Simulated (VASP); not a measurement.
# Al3Pd (Pm-3m) in VASP: further runs

The runs below take Al3Pd through single point, with PBEsol, PBE.

All numbers are computed with VASP 6.6.1; they aren't measurements. Logs are shortened: lines on timing, memory, paths and dates and some standing lists are left out, and cuts for length are marked.

## 1. The structure

Symmetry: Pm-3m, No. 221, cubic system. Conventional cell: a = 3.947 Å, b = 3.947 Å, c = 3.947 Å, α = 90.00°, β = 90.00°, γ = 90.00°. Around Pd (site symmetry m-3m) lie 12 Al at 2.79 Å. Al (site symmetry 4/mmm) has 4 Pd at 2.79 Å and 8 Al at 2.79 Å as nearest neighbours.

The cell comes from a database or a generator and needn't be the stable form of this composition.

## 2. Single point, PBEsol

INCAR

```
SYSTEM = Al3Pd
  ALGO = Normal
  EDIFF = 1E-7
  ENCUT = 520
  GGA = PS
  ISIF = 2
  ISMEAR = -1
  LASPH = .TRUE.
  LCHARG = .FALSE.
  LREAL = .FALSE.
  LWAVE = .FALSE.
  NBANDS = 18
  NELM = 100
  PREC = Accurate
  SIGMA = 0.05
```

KPOINTS

```
k-points
0
G
  7 7 7
  0 0 0
```

POSCAR

```
Al3Pd
1.0
    3.9469100000      0.0000000000      0.0000000000
    0.0000000000      3.9469100000      0.0000000000
    0.0000000000      0.0000000000      3.9469100000
Pd Al
1 3
Direct
    0.0000000000      0.0000000000      0.0000000000
    0.5000000000      0.5000000000      0.0000000000
    0.5000000000      0.0000000000      0.5000000000
    0.0000000000      0.5000000000      0.5000000000
```

Potentials or basis: VASP PAW PBE potentials, release 64 (Pd, Al).

The run is started by

```console
cat potpaw_PBE.64/Pd/POTCAR potpaw_PBE.64/Al/POTCAR > POTCAR
mpirun -np 1 vasp_std > vasp.out
```

OUTCAR:

```text
SYSTEM = Al3Pd
   EDIFF = 1E-7
   ENCUT = 520
   GGA = PS
   ISIF = 2
   ISMEAR = -1
   LASPH = .TRUE.
   LREAL = .FALSE.
   NELM = 100
   PREC = Accurate

 ion  position               nearest neighbor table
   1  0.000  0.000  0.000-   2 2.79   3 2.79   4 2.79   3 2.79   4 2.79   2 2.79   4 2.79   4 2.79
                             2 2.79   3 2.79   3 2.79   2 2.79
   2  0.500  0.500  0.000-   1 2.79   3 2.79   4 2.79   3 2.79   4 2.79   1 2.79   3 2.79   3 2.79
                             1 2.79   4 2.79   4 2.79   1 2.79
   3  0.500  0.000  0.500-   1 2.79   2 2.79   4 2.79   1 2.79   2 2.79   2 2.79   4 2.79   2 2.79
                             1 2.79   4 2.79   1 2.79   4 2.79
   4  0.000  0.500  0.500-   1 2.79   2 2.79   3 2.79   1 2.79   2 2.79   1 2.79   3 2.79   1 2.79
                             2 2.79   3 2.79   2 2.79   3 2.79

  LATTYP: Found a simple cubic cell.
 ALAT       =     3.9469100000

  Lattice vectors:

 A1 = (   3.9469100000,   0.0000000000,   0.0000000000)
 A2 = (   0.0000000000,   3.9469100000,   0.0000000000)
 A3 = (   0.0000000000,   0.0000000000,   3.9469100000)

Analysis of symmetry for initial positions (statically):
=====================================================================
 Subroutine PRICEL returns:
 Original cell was already a primitive cell.

 Routine SETGRP: Setting up the symmetry group for a
 simple cubic supercell.

 Subroutine GETGRP returns: Found 48 space group operations
 (whereof 48 operations were pure point group operations)
 out of a pool of 48 trial point group operations.

The static configuration has the point symmetry O_h .

Analysis of symmetry for dynamics (positions and initial velocities):
=====================================================================
 Subroutine PRICEL returns:
 Original cell was already a primitive cell.

 Routine SETGRP: Setting up the symmetry group for a
 simple cubic supercell.

 Subroutine GETGRP returns: Found 48 space group operations
 (whereof 48 operations were pure point group operations)
 out of a pool of 48 trial point group operations.

The dynamic configuration has the point symmetry O_h .

 Subroutine INISYM returns: Found 48 space group operations
 (whereof 48 operations are pure point group operations),
 and found     1 'primitive' translations

----------------------------------------------------------------------------------------

                                     Primitive cell

  volume of cell :      61.4854

  direct lattice vectors                    reciprocal lattice vectors
     3.946910000  0.000000000  0.000000000     0.253362757  0.000000000  0.000000000
     0.000000000  3.946910000  0.000000000     0.000000000  0.253362757  0.000000000
     0.000000000  0.000000000  3.946910000     0.000000000  0.000000000  0.253362757

  length of vectors
     3.946910000  3.946910000  3.946910000     0.253362757  0.253362757  0.253362757

  position of ions in fractional coordinates (direct lattice)
     0.000000000  0.000000000  0.000000000
     0.500000000  0.500000000  0.000000000
     0.500000000  0.000000000  0.500000000
     0.000000000  0.500000000  0.500000000

  ion indices of the primitive-cell ions
   primitive index   ion index
                 1           1
                 2           2
                 3           3
                 4           4

----------------------------------------------------------------------------------------

 KPOINTS: k-points

Automatic generation of k-mesh.
 Grid dimensions read from file:
 generate k-points for:    7    7    7

 Generating k-lattice:

  Cartesian coordinates                     Fractional coordinates (reciprocal lattice)
     0.036194680  0.000000000  0.000000000     0.142857143  0.000000000  0.000000000
     0.000000000  0.036194680  0.000000000     0.000000000  0.142857143  0.000000000
     0.000000000  0.000000000  0.036194680     0.000000000  0.000000000  0.142857143

  Length of vectors
     0.036194680  0.036194680  0.036194680

  Shift w.r.t. Gamma in fractional coordinates (k-lattice)
     0.000000000  0.000000000  0.000000000

 Subroutine IBZKPT returns following result:
 ===========================================

 Found     20 irreducible k-points:

 Following reciprocal coordinates:
            Coordinates               Weight
  0.000000  0.000000  0.000000      1.000000
  0.142857  0.000000  0.000000      6.000000
  0.285714  0.000000  0.000000      6.000000
  0.428571  0.000000  0.000000      6.000000
  0.142857  0.142857  0.000000     12.000000
  0.285714  0.142857  0.000000     24.000000
[... 12 lines left out ...]
  0.428571  0.428571  0.285714     24.000000
  0.428571  0.428571  0.428571      8.000000
   k-points           NKPTS =     20   k-points in BZ     NKDIM =     20   number of bands    NBANDS=     18
   number of dos      NEDOS =    301   number of ions     NIONS =      4
   total plane-waves  NPLWV =  27000
   dimension x,y,z NGX =    30 NGY =   30 NGZ =   30
   dimension x,y,z NGXF=    60 NGYF=   60 NGZF=   60
   ions per type =               1   3
   NGX,Y,Z   is equivalent  to a cutoff of  12.64, 12.64, 12.64 a.u.
   NGXF,Y,Z  is equivalent  to a cutoff of  25.27, 25.27, 25.27 a.u.
 SYSTEM =  Al3Pd
   PREC   = accura    normal or accurate (medium, high low for compatibility)
   ISTART =      0    job   : 0-new  1-cont  2-samecut
   ICHARG =      2    charge: 1-file 2-atom 10-const
   ISPIN  =      1    spin polarized calculation?
   LNONCOLLINEAR =      F non collinear calculations
   LSORBIT =      F    spin-orbit coupling
   LASPH  =      T    aspherical Exc in radial PAW
   ENCUT  =  520.0 eV  38.22 Ry    6.18 a.u.   7.34  7.34  7.34*2*pi/ulx,y,z
   NELM   =    100;   NELMIN=  2; NELMDL= -5     # of ELM steps
   EDIFF  = 0.1E-06   stopping-criterion for ELM
   LREAL  =      F    real-space projection
   EDIFFG = 0.1E-05   stopping-criterion for IOM
   NSW    =      0    number of steps for IOM
   IBRION =     -1    ionic relax: 0-MD 1-quasi-New 2-CG
   NFREE  =      0    steps in history (QN), initial steepest desc. (CG)
   ISIF   =      2    stress and relaxation
   ISYM   =      2    0-nonsym 1-usesym 2-fastsym
   POTIM  = 0.5000    time-step for ionic-motion
   TEBEG  =    0.0;   TEEND  =   0.0 temperature during run
   PSTRESS=    0.0 pullay stress
   NELECT =      19.0000    total number of electrons
   NUPDOWN=      -1.0000    fix difference up-down
   EMIN   =  10.00;   EMAX   =-10.00  energy-range for DOS
   EFERMI =   0.00;   METHOD = LEGACY
   ISMEAR =    -1;   SIGMA  =   0.05  broadening in eV -4-tet -1-fermi 0-gaus
   EFERMI_NEDOS =   21; number of points for ismear=-14 and -15
   IALGO  =     38    algorithm
   IMIX   =      4    mixing-type and parameters
     AMIX     =   0.40;   BMIX     =  1.00
     AMIX_MAG =   1.60;   BMIX_MAG =  1.00
  volume/ion in A,a.u.               =      15.37       103.73
  Fermi-wavevector in a.u.,A,eV,Ry     =   1.106799  2.091547 16.667195  1.225004
  Thomas-Fermi vector in A             =   2.243305
   LORBIT       =      0    0 simple, 1 ext, 2 COOP (PROOUT), +10 PAW based schemes
   GGA     = PS    functional components
   LHFCALC =     F    Hartree Fock is set to
   AEXX    =    0.0000 exact exchange contribution
   IVDW    =     0    specifies the selected vdW correction
   LEPSILON=     F    determine dielectric tensor
   LRPA    =     F    only Hartree local field effects (RPA)
 non-spin polarized calculation
  energy-cutoff  :      520.00
  volume of cell :       61.49
 maximum number of plane-waves:      1675
 NGX is ok and might be reduce to    30
   NGX = 15   NGY = 15   NGZ = 15

 number of electron      19.0000003 magnetization

 Free energy of the ion-electron system (eV)
  ---------------------------------------------------
  ext. energy  EPLUGINS =         0.00000000
  ---------------------------------------------------
  free energy    TOTEN  =       -19.60375067 eV

  energy without entropy =      -19.57943911  energy(sigma->0) =      -19.59159489

 E-fermi :   9.2518     XC(G=0): -11.1599

 val. band max:        9.2167574106   @ k =   0.2857   0.2857   0.0000
 cond. band min:       9.2590616714   @ k =   0.0000   0.0000   0.0000
 fundamental gap:      0.0423042608
 Fermi energy:         9.2518170996

 k-point     1 :       0.0000    0.0000    0.0000
  band No.  band energies     occupation
      1      -1.8548      2.00000
      2       4.1653      2.00000
      3       4.1653      2.00000
      4       5.5278      2.00000
      5       5.5278      2.00000
      6       5.5278      2.00000
[... 10 lines left out ...]
     17      16.8395      0.00000
     18      16.8395      0.00000

 k-point     2 :       0.1429    0.0000    0.0000
  band No.  band energies     occupation
      1      -1.6553      2.00000
      2       3.8727      2.00000
      3       4.2285      2.00000
      4       5.2921      2.00000
      5       5.2921      2.00000
      6       5.5425      2.00000
[... 10 lines left out ...]
     17      16.2577      0.00000
     18      16.3722      0.00000

 k-point     3 :       0.2857    0.0000    0.0000
  band No.  band energies     occupation
      1      -1.0655      2.00000
      2       2.7068      2.00000
      3       4.3792      2.00000
      4       4.9492      2.00000
      5       4.9492      2.00000
      6       5.5761      2.00000
[... 10 lines left out ...]
     17      16.7486      0.00000
     18      16.8535      0.00000

 k-point     4 :       0.4286    0.0000    0.0000
  band No.  band energies     occupation
      1      -0.1302      2.00000
      2       1.2606      2.00000
      3       4.5103      2.00000
      4       4.7494      2.00000
      5       4.7494      2.00000
      6       5.6034      2.00000
[... 291 lines left out ...]
      4       4.5000      2.00000
      5       4.8113      2.00000
      6       5.0226      2.00000
[... 10 lines left out ...]
     17      18.6896      0.00000
     18      19.1236      0.00000

 k-point    19 :       0.4286    0.4286    0.2857
  band No.  band energies     occupation
      1       1.8509      2.00000
      2       3.0813      2.00000
      3       3.0950      2.00000
      4       4.3097      2.00000
      5       5.0541      2.00000
      6       5.1563      2.00000
[... 10 lines left out ...]
     17      18.4857      0.00000
     18      20.0042      0.00000

 k-point    20 :       0.4286    0.4286    0.4286
  band No.  band energies     occupation
      1       2.4942      2.00000
      2       3.1542      2.00000
      3       3.1542      2.00000
      4       4.6970      2.00000
      5       5.0150      2.00000
      6       5.2655      2.00000
[... 10 lines left out ...]
     17      20.7569      0.00000
     18      20.7570      0.00000

------------------------ aborting loop because EDIFF is reached ----------------------------------------

  FORCE on cell =-STRESS in cart. coord.  units (eV):
  Direction    XX          YY          ZZ          XY          YZ          ZX
  --------------------------------------------------------------------------------------
  -------------------------------------------------------------------------------------
  Total       -0.7031522     -0.7031522     -0.7031522     -0.0000000     -0.0000000      0.0000000
  in kB      -18.3226487    -18.3226487    -18.3226487     -0.0000000     -0.0000000      0.0000000
  external PRESSURE =     -18.3226487 kB  Pullay stress =       0.0000000 kB

 VOLUME and BASIS-vectors are now :
 -----------------------------------------------------------------------------
  energy-cutoff  :      520.00
  volume of cell :       61.49
      direct lattice vectors                 reciprocal lattice vectors
     3.946910000  0.000000000  0.000000000     0.253362757  0.000000000  0.000000000
     0.000000000  3.946910000  0.000000000     0.000000000  0.253362757  0.000000000
     0.000000000  0.000000000  3.946910000     0.000000000  0.000000000  0.253362757

 POSITION                                       TOTAL-FORCE (eV/Angst)
 -----------------------------------------------------------------------------------
      0.00000      0.00000      0.00000         0.000000      0.000000      0.000000
      1.97345      1.97345      0.00000         0.000000      0.000000      0.000000
      1.97345      0.00000      1.97345         0.000000      0.000000      0.000000
      0.00000      1.97345      1.97345         0.000000      0.000000      0.000000
 -----------------------------------------------------------------------------------
    total drift:                                0.000000     -0.000000      0.000000

  FREE ENERGIE OF THE ION-ELECTRON SYSTEM (eV)
  ---------------------------------------------------
  free  energy   TOTEN  =       -19.6037506702 eV

  energy  without entropy=      -19.5794391094  energy(sigma->0) =      -19.59159489
```

Wall time 24 s (1 thread of Intel Xeon Platinum 8488C (Sapphire Rapids), shared host); peak memory 0.17 GiB.

What came out:

```yaml
Free_energy: -19.6038 eV
Pressure: -1.8 GPa
Band_gap_on_the_k_mesh: none (metal or under the smearing width)
```

Levels at points of the mesh, in eV from the Fermi level:
| k point | band 7 | band 8 | band 9 | band 10 | band 11 | band 12 |
| --- | --- | --- | --- | --- | --- | --- |
| (0.00, 0.00, 0.00) | -2.34 | -2.34 | -2.34 | 0.01 | 1.76 | 1.76 |

Caveat: the PAW data sets were made with another functional, which shifts forces and pressure a little.

(Continued in part 2 of 3.)
